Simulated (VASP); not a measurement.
## LaCrGe3: how cutoff and mesh change the moments

How far do the magnetic moments of LaCrGe3 depend on cutoff and mesh? The starting structure is a measured crystal structure from the Crystallography Open Database. The reference starts from ferromagnetic moments.

Program: VASP 6.6.1. Level of theory: Kohn-Sham DFT with plane waves and PAW; PBEsol. Results are calculated unless marked as measured.

## Step 1: The structure

It takes space group P6_3/mmc (No. 194, hexagonal). The conventional cell has a = 6.200 Å, b = 6.200 Å, c = 5.766 Å, α = 90.00°, β = 90.00°, γ = 120.00°. Nearest to La lie 12 Ge at 3.11 to 3.25 Å. Nearest to Ge lie 2 Cr at 2.53 Å and 2 Ge at 2.60 Å and 4 La at 3.11 to 3.25 Å. Nearest to Cr lie 6 Ge at 2.53 Å. Farther neighbours are not listed.

## Step 2: Reference run

Input file INCAR:

```
SYSTEM = LaCrGe3
PREC = Accurate
ENCUT = 400
EDIFF = 1E-06
NELM = 150
ISMEAR = 1
SIGMA = 0.15
LREAL = .FALSE.
ALGO = Normal
GGA = PS
NBANDS = 85
ISPIN = 2
MAGMOM = 0 0 0 0 0 0 0 0 3 3
LMAXMIX = 6
AMIX = 0.2
BMIX = 1E-04
AMIX_MAG = 0.8
BMIX_MAG = 1E-04
LORBIT = 11
LWAVE = .FALSE.
LCHARG = .FALSE.
KPAR = 8
```

Input file POSCAR:

```
LaCrGe3
1.0
    6.2004000000      0.0000000000      0.0000000000
   -3.1002000000      5.3697039136      0.0000000000
    0.0000000000      0.0000000000      5.7660000000
La Ge Cr
2 6 2
Direct
    0.6666666667      0.3333333333      0.2500000000
    0.3333333333      0.6666666667      0.7500000000
    0.3866999999      0.1933499999      0.7500000000
    0.1933499999      0.8066500001      0.2500000000
    0.8066500001      0.6133000001      0.7500000000
    0.6133000001      0.8066500001      0.2500000000
    0.8066500001      0.1933499999      0.7500000000
    0.1933499999      0.3866999999      0.2500000000
    0.0000000000      0.0000000000      0.5000000000
    0.0000000000      0.0000000000      0.0000000000
```

Input file KPOINTS:

```
Automatic mesh
0
Gamma
6 6 6
0 0 0
```

The projector-augmented-wave data sets are La, Ge_d and Cr_pv (PBE family, release 64).

On the command line:

```console
mpirun -np 8 vasp_std
```

The program printed:

```text
[banner, memory and clock lines left out]
running    8 mpi-ranks, on    1 nodes
 distrk:  each k-point on    1 cores,    8 groups
 distr:  one band on    1 cores,    1 groups

 POSCAR found type information on POSCAR LaGeCr
 POSCAR found :  3 types and      10 ions
|                                                                             |
|           W    W    AA    RRRRR   N    N  II  N    N   GGGG   !!!           |
|           W    W   A  A   R    R  NN   N  II  NN   N  G    G  !!!           |
|           W    W  A    A  R    R  N N  N  II  N N  N  G       !!!           |
|           W WW W  AAAAAA  RRRRR   N  N N  II  N  N N  G  GGG   !            |
|           WW  WW  A    A  R   R   N   NN  II  N   NN  G    G                |
|           W    W  A    A  R    R  N    N  II  N    N   GGGG   !!!           |
|                                                                             |
|     For optimal performance we recommend to set                             |
|       NCORE = 2 up to number-of-cores-per-socket                            |
|     NCORE specifies how many cores store one orbital (NPAR=cpu/NCORE).      |
|     This setting can greatly improve the performance of VASP for DFT.       |
|     The default, NCORE=1 might be grossly inefficient on modern             |
|     multi-core architectures or massively parallel machines. Do your        |
|     Unfortunately you need to use the default for GW and RPA                |
|     calculations (for HF NCORE is supported but not extensively tested      |
|     yet).                                                                   |
|                                                                             |

|                                                                             |
|               ----> ADVICE to this user running VASP <----                  |
|                                                                             |
|     You enforced a specific xc type in the INCAR file but a different       |
|     [... a line on the potential file left out ...]
|     I HOPE YOU KNOW WHAT YOU ARE DOING!                                     |
|                                                                             |

 LDA part: xc-table for (Slater+PW92), standard interpolation
 POSCAR, INCAR and KPOINTS ok, starting setup
 FFT: planning ... GRIDC
 FFT: planning ... GRID_SOFT
 FFT: planning ... GRID
 WAVECAR not read
 entering main loop
       N       E                     dE             d eps       ncg     rms          rms(c)
DAV:   1     0.159978003464E+04    0.15998E+04   -0.43923E+04 11014   0.319E+03
DAV:   2     0.384012070841E+03   -0.12158E+04   -0.11215E+04  9544   0.869E+02
DAV:   3    -0.383256494417E+01   -0.38784E+03   -0.36110E+03  9672   0.279E+02
DAV:   4    -0.663389875709E+02   -0.62506E+02   -0.58566E+02 13125   0.107E+02
DAV:   5    -0.710274769369E+02   -0.46885E+01   -0.45994E+01 15600   0.320E+01    0.311E+01
DAV:   6    -0.841906111034E+02   -0.13163E+02   -0.18006E+02 14896   0.365E+01    0.448E+01
DAV:   7    -0.649775322496E+02    0.19213E+02   -0.68540E+01 14323   0.358E+01    0.844E+00
DAV:   8    -0.660393963071E+02   -0.10619E+01   -0.13867E+01 16144   0.107E+01    0.639E+00
DAV:   9    -0.657381449079E+02    0.30125E+00   -0.23867E+00 15400   0.558E+00    0.277E+00
DAV:  10    -0.657700534817E+02   -0.31909E-01   -0.52652E-01 16056   0.257E+00    0.203E+00
DAV:  11    -0.657502650191E+02    0.19788E-01   -0.59679E-02 15627   0.109E+00    0.136E+00
DAV:  12    -0.657364188394E+02    0.13846E-01   -0.10320E-01 14672   0.145E+00    0.372E-01
DAV:  13    -0.657363480555E+02    0.70784E-04   -0.10310E-02 14440   0.585E-01    0.268E-01
DAV:  14    -0.657361772186E+02    0.17084E-03   -0.40559E-03 15336   0.338E-01    0.130E-01
DAV:  15    -0.657362767008E+02   -0.99482E-04   -0.52015E-04 16832   0.109E-01    0.757E-02
DAV:  16    -0.657363701366E+02   -0.93436E-04   -0.37196E-04 14944   0.834E-02    0.351E-02
DAV:  17    -0.657363836410E+02   -0.13504E-04   -0.10871E-04 16320   0.446E-02    0.222E-02
DAV:  18    -0.657363967896E+02   -0.13149E-04   -0.41690E-05 13928   0.222E-02    0.120E-02
DAV:  19    -0.657364030164E+02   -0.62268E-05   -0.27125E-05 13416   0.150E-02    0.839E-03
DAV:  20    -0.657364043401E+02   -0.13237E-05   -0.75715E-06 13112   0.104E-02    0.570E-03
DAV:  21    -0.657364038494E+02    0.49074E-06   -0.10929E-06  8056   0.589E-03
   1 F= -.65736404E+02 E0= -.65734728E+02  d E =-.502903E-02  mag=     2.6614
```

Run time: 2.8 min. Hardware: 8 MPI ranks of AMD EPYC 7R43, shared host; peak memory 4.7 GiB; 22 min of CPU time.

Lines that name or quote the potential files are left out of all logs, and their timing lines are given in words.

OUTCAR, selected parts (step 2):

```text
ion  position               nearest neighbor table
   1  0.667  0.333  0.250-   6 3.11   8 3.11   4 3.11   4 3.11   6 3.11   8 3.11   5 3.25   5 3.25
                             7 3.25   7 3.25   3 3.25   3 3.25
   2  0.333  0.667  0.750-   3 3.11   5 3.11   7 3.11   7 3.11   3 3.11   5 3.11   8 3.25   8 3.25
                             4 3.25   4 3.25   6 3.25   6 3.25
   3  0.387  0.193  0.750-   9 2.53  10 2.53   5 2.60   7 2.60   2 3.11   2 3.11   1 3.25   1 3.25

  LATTYP: Found a hexagonal cell.
 ALAT       =     6.2004000000
 C/A-ratio  =     0.9299400039

 Subroutine GETGRP returns: Found 24 space group operations
 (whereof 12 operations were pure point group operations)

The static configuration has the point symmetry D_3d.
 The point group associated with its full space group is D_6h.

 Found     28 irreducible k-points:

   k-points           NKPTS =     28   k-points in BZ     NKDIM =     28   number of bands    NBANDS=     85

   dimension x,y,z NGX =    40 NGY =   40 NGZ =   40
   dimension x,y,z NGXF=    80 NGYF=   80 NGZF=   80

   ENCUT  =  400.0 eV  29.40 Ry    5.42 a.u.  10.11 10.11  9.40*2*pi/ulx,y,z

   NELECT =     130.0000    total number of electrons

 k-points in reciprocal lattice and weights: Automatic mesh
   0.00000000  0.00000000  0.00000000       0.005
   0.16666667  0.00000000  0.00000000       0.028
   0.33333333  0.00000000  0.00000000       0.028
   0.50000000  0.00000000  0.00000000       0.014
   0.16666667  0.16666667  0.00000000       0.028
   0.33333333  0.16666667  0.00000000       0.056
   0.33333333  0.33333333  0.00000000       0.009
   0.00000000  0.00000000  0.16666667       0.009
   0.16666667  0.00000000  0.16666667       0.056
[...]
0.33333333  0.16666667  0.50000000       0.056
   0.33333333  0.33333333  0.50000000       0.009

 average (electrostatic) potential at core
       1 -95.4307       2 -95.4307       3 -70.4258       4 -70.4258       5 -70.4258
       6 -70.4258       7 -70.4258       8 -70.4258       9 -67.7898      10 -67.7898

 E-fermi :   8.5066

 spin component 1
 k-point     1 :       0.0000    0.0000    0.0000
  band No.  band energies     occupation
    ...
     62       6.7358      1.00000
     63       7.4661      1.00000
     64       7.4661      1.00000
     65       7.9397      1.00000
     66       7.9397      1.00000
     67       8.7345     -0.02678
     68       8.7345     -0.02678
     69       8.7383     -0.02562
     70       9.2431     -0.00000
     71       9.5645     -0.00000
    ...

 k-point     2 :       0.1667    0.0000    0.0000
  band No.  band energies     occupation
    ...
     62       6.9273      1.00000
     63       7.2047      1.00000
     64       7.5623      1.00000
     65       7.9280      1.00000
     66       7.9428      1.00000
     67       8.8920     -0.00084
     68       8.9936     -0.00002
     69       8.9973     -0.00002
     70       9.1288     -0.00000
     71       9.3068     -0.00000
    ...

 k-point     3 :       0.3333    0.0000    0.0000
  band No.  band energies     occupation
    ...
     62       6.8402      1.00000
     63       7.0000      1.00000
     64       7.7001      1.00000
     65       7.9272      1.00000
     66       7.9449      1.00000
     67       9.0405     -0.00000
     68       9.1333     -0.00000
     69       9.2556     -0.00000
     70       9.3940     -0.00000
     71       9.6221     -0.00000
    ...

 k-point     4 :       0.5000    0.0000    0.0000
  band No.  band energies     occupation
    ...
     62       6.7857      1.00000
     63       7.1529      1.00000
     64       7.4851      1.00000
     65       7.9331      1.00000
     66       7.9451      1.00000
     67       9.0479     -0.00000
     68       9.2320     -0.00000
     69       9.4962     -0.00000
     70       9.6026     -0.00000
     71       9.6311     -0.00000
    ...

 k-point     5 :       0.1667    0.1667    0.0000
  band No.  band energies     occupation
    ...
     62       6.6969      1.00000
     63       7.0201      1.00000
     64       7.7034      1.00000
     65       7.9242      1.00000
     66       7.9468      1.00000
     67       8.8988     -0.00068
     68       9.0343     -0.00000
     69       9.2004     -0.00000
     70       9.2981     -0.00000
     71       9.4974     -0.00000
    ...

 k-point     6 :       0.3333    0.1667    0.0000
  band No.  band energies     occupation
    ...
     62       6.6602      1.00000
     63       7.2032      1.00000
     64       7.7078      1.00000
     65       7.9345      1.00000
     66       7.9474      1.00000
     67       8.8428     -0.00339
     68       9.0306     -0.00000
     69       9.2713     -0.00000
     70       9.5462     -0.00000
     71       9.6099     -0.00000
    ...

  Total       -5.4806880     -5.4806880     -5.5284256     -0.0000000     -0.0000000      0.0000000
  in kB      -45.7405072    -45.7405072    -46.1389138     -0.0000000     -0.0000000      0.0000000
  external PRESSURE =     -45.8733094 kB  Pullay stress =       0.0000000 kB

  energy-cutoff  :      400.00
  volume of cell :      191.98
      direct lattice vectors                 reciprocal lattice vectors
     6.200400000  0.000000000  0.000000000     0.161279917  0.093115004  0.000000000
    -3.100200000  5.369703914  0.000000000     0.000000000  0.186230007  0.000000000
     0.000000000  0.000000000  5.766000000     0.000000000  0.000000000  0.173430454

 POSITION                                       TOTAL-FORCE (eV/Angst)
 -----------------------------------------------------------------------------------
      3.10020      1.78990      1.44150        -0.000000      0.000000     -0.000000
     -0.00000      3.57980      4.32450        -0.000000      0.000000      0.000000
      1.79827      1.03823      4.32450        -0.318416     -0.183838     -0.000000
     -1.30193      4.33147      1.44150        -0.318416      0.183838     -0.000000
      3.10020      3.29324      4.32450        -0.000000      0.367675     -0.000000
      1.30193      4.33147      1.44150         0.318416      0.183838     -0.000000
      4.40213      1.03823      4.32450         0.318416     -0.183838      0.000000
     -0.00000      2.07646      1.44150         0.000000     -0.367675      0.000000
      0.00000      0.00000      2.88300        -0.000000      0.000000     -0.000000
      0.00000      0.00000      0.00000        -0.000000      0.000000     -0.000000
 -----------------------------------------------------------------------------------
    total drift:                               -0.000000      0.000000      0.000000

  FREE ENERGIE OF THE ION-ELECTRON SYSTEM (eV)
  ---------------------------------------------------
  free  energy   TOTEN  =       -65.7364038494 eV

  energy  without entropy=      -65.7313748166  energy(sigma->0) =      -65.73472751

 total charge
# of ion       s       p       d       f       tot
--------------------------------------------------
    1        2.023   5.617   0.770   0.193   8.602
    2        2.023   5.617   0.770   0.193   8.602
    3        1.145   1.223  10.030   0.000  12.398
    4        1.145   1.223  10.030   0.000  12.398
    5        1.145   1.223  10.030   0.000  12.398
    6        1.145   1.223  10.030   0.000  12.398
    7        1.145   1.223  10.030   0.000  12.398
    8        1.145   1.223  10.030   0.000  12.398
    9        0.272   6.261   4.253   0.000  10.786
   10        0.272   6.261   4.253   0.000  10.786
--------------------------------------------------
tot         11.459  31.090  70.228   0.385 113.163

 magnetization (x)
# of ion       s       p       d       f       tot
--------------------------------------------------
    1       -0.004  -0.004  -0.041  -0.018  -0.066
    2       -0.004  -0.004  -0.041  -0.018  -0.066
    3       -0.010  -0.038   0.004   0.000  -0.045
    4       -0.010  -0.038   0.004   0.000  -0.045
    5       -0.010  -0.038   0.004   0.000  -0.045
    6       -0.010  -0.038   0.004   0.000  -0.045
    7       -0.010  -0.038   0.004   0.000  -0.045
    8       -0.010  -0.038   0.004   0.000  -0.045
    9        0.009   0.015   1.557   0.000   1.581
   10        0.009   0.015   1.557   0.000   1.581
--------------------------------------------------
tot         -0.049  -0.207   3.054  -0.036   2.762

[... 6 further parts left out ...]
```

The PAW data sets were made with PBE, which is usual practice but a small mismatch for other functionals. At this level the cell is under a tension of 4.6 GPa, so at these settings it is away from equilibrium.

Reference: the moments inside the Cr spheres have a mean size of 1.58 μB, and the cell carries 2.66 μB, with no gap.

## Step 3: Run with a 3×3×3 mesh

Against step 2 the input has a 3×3×3 mesh (also changed: KPAR and NCORE).

INCAR: that of step 2 with these lines changed.

```diff
@@ -21,2 +21,3 @@
 LCHARG = .FALSE.
-KPAR = 8
+KPAR = 2
+NCORE = 4
```

POSCAR is that of step 2.

Input file KPOINTS:

```
Automatic mesh
0
Gamma
3 3 3
0 0 0
```

On the command line:

```console
mpirun -np 8 vasp_std
```

The program printed:

```text
[banner, memory and clock lines left out]
running    8 mpi-ranks, on    1 nodes
[...]
[... a notice as in an earlier step ...]

 LDA part: xc-table for (Slater+PW92), standard interpolation
 POSCAR, INCAR and KPOINTS ok, starting setup
[...]
entering main loop
       N       E                     dE             d eps       ncg     rms          rms(c)
DAV:   1     0.162111814631E+04    0.16211E+04   -0.43773E+04  2361   0.320E+03
DAV:   2     0.391897417851E+03   -0.12292E+04   -0.11348E+04  2040   0.882E+02
DAV:   3    -0.112541125096E+01   -0.39302E+03   -0.36525E+03  2056   0.281E+02
DAV:   4    -0.657719148882E+02   -0.64647E+02   -0.60194E+02  2761   0.108E+02
[...]
DAV:  19    -0.657216187529E+02   -0.35533E-05   -0.15960E-05  2992   0.150E-02    0.114E-02
DAV:  20    -0.657216214194E+02   -0.26665E-05   -0.10565E-05  2872   0.118E-02    0.497E-03
DAV:  21    -0.657216219881E+02   -0.56866E-06   -0.46679E-06  2424   0.721E-03
   1 F= -.65721622E+02 E0= -.65719624E+02  d E =-.599314E-02  mag=     3.0212
```

It took 31 s on 8 MPI ranks; peak memory 1.3 GiB; 4 min of CPU time.

From OUTCAR (step 3):

```text
  Total       -5.1441139     -5.1441139     -5.5249694      0.0000000     -0.0000000      0.0000000
  in kB      -42.9315406    -42.9315406    -46.1100695      0.0000000     -0.0000000      0.0000000
  external PRESSURE =     -43.9910502 kB  Pullay stress =       0.0000000 kB

 POSITION                                       TOTAL-FORCE (eV/Angst)
 -----------------------------------------------------------------------------------
      3.10020      1.78990      1.44150        -0.000000      0.000000      0.000000
     -0.00000      3.57980      4.32450        -0.000000      0.000000      0.000000
      1.79827      1.03823      4.32450        -0.248014     -0.143191     -0.000000
     -1.30193      4.33147      1.44150        -0.248014      0.143191      0.000000
      3.10020      3.29324      4.32450        -0.000000      0.286382      0.000000
      1.30193      4.33147      1.44150         0.248014      0.143191      0.000000
      4.40213      1.03823      4.32450         0.248014     -0.143191      0.000000
     -0.00000      2.07646      1.44150        -0.000000     -0.286382     -0.000000
      0.00000      0.00000      2.88300        -0.000000      0.000000      0.000000
      0.00000      0.00000      0.00000        -0.000000      0.000000      0.000000
 -----------------------------------------------------------------------------------
    total drift:                               -0.000000      0.000000      0.000000

  FREE ENERGIE OF THE ION-ELECTRON SYSTEM (eV)
  ---------------------------------------------------
  free  energy   TOTEN  =       -65.7216219881 eV

  energy  without entropy=      -65.7156288443  energy(sigma->0) =      -65.71962427

 magnetization (x)
# of ion       s       p       d       f       tot
--------------------------------------------------
    1       -0.003  -0.004  -0.031  -0.017  -0.055
    2       -0.003  -0.004  -0.031  -0.017  -0.055
    3       -0.010  -0.041   0.006   0.000  -0.045
    4       -0.010  -0.041   0.006   0.000  -0.045
    5       -0.010  -0.041   0.006   0.000  -0.045
    6       -0.010  -0.041   0.006   0.000  -0.045
    7       -0.010  -0.041   0.006   0.000  -0.045
    8       -0.010  -0.041   0.006   0.000  -0.045
    9        0.011   0.018   1.700   0.000   1.728
   10        0.011   0.018   1.700   0.000   1.728
--------------------------------------------------
tot         -0.044  -0.218   3.370  -0.034   3.075

[... 1 part as in an earlier step ...]

[... 2 further parts left out ...]
[key lines of the parts left out:]
E-fermi :   8.5074
```

A 3×3×3 mesh: the moments inside the Cr spheres have a mean size of 1.73 μB, and the cell carries 3.02 μB, with no gap.

[end of part 1 of 2]

[Lines on the potential files, build, host, timing and source positions are cut from VASP's logs without a mark.]

[Logs are printed without paths, hosts, clocks, repeated set-up lines and the standing remarks that a program may print on its own settings, such as how far it seeks lower states.]

[Hosts, paths, dates, database ids (printed as entryN), source tags and the programs' standing remarks are cut or masked in the printed files.]
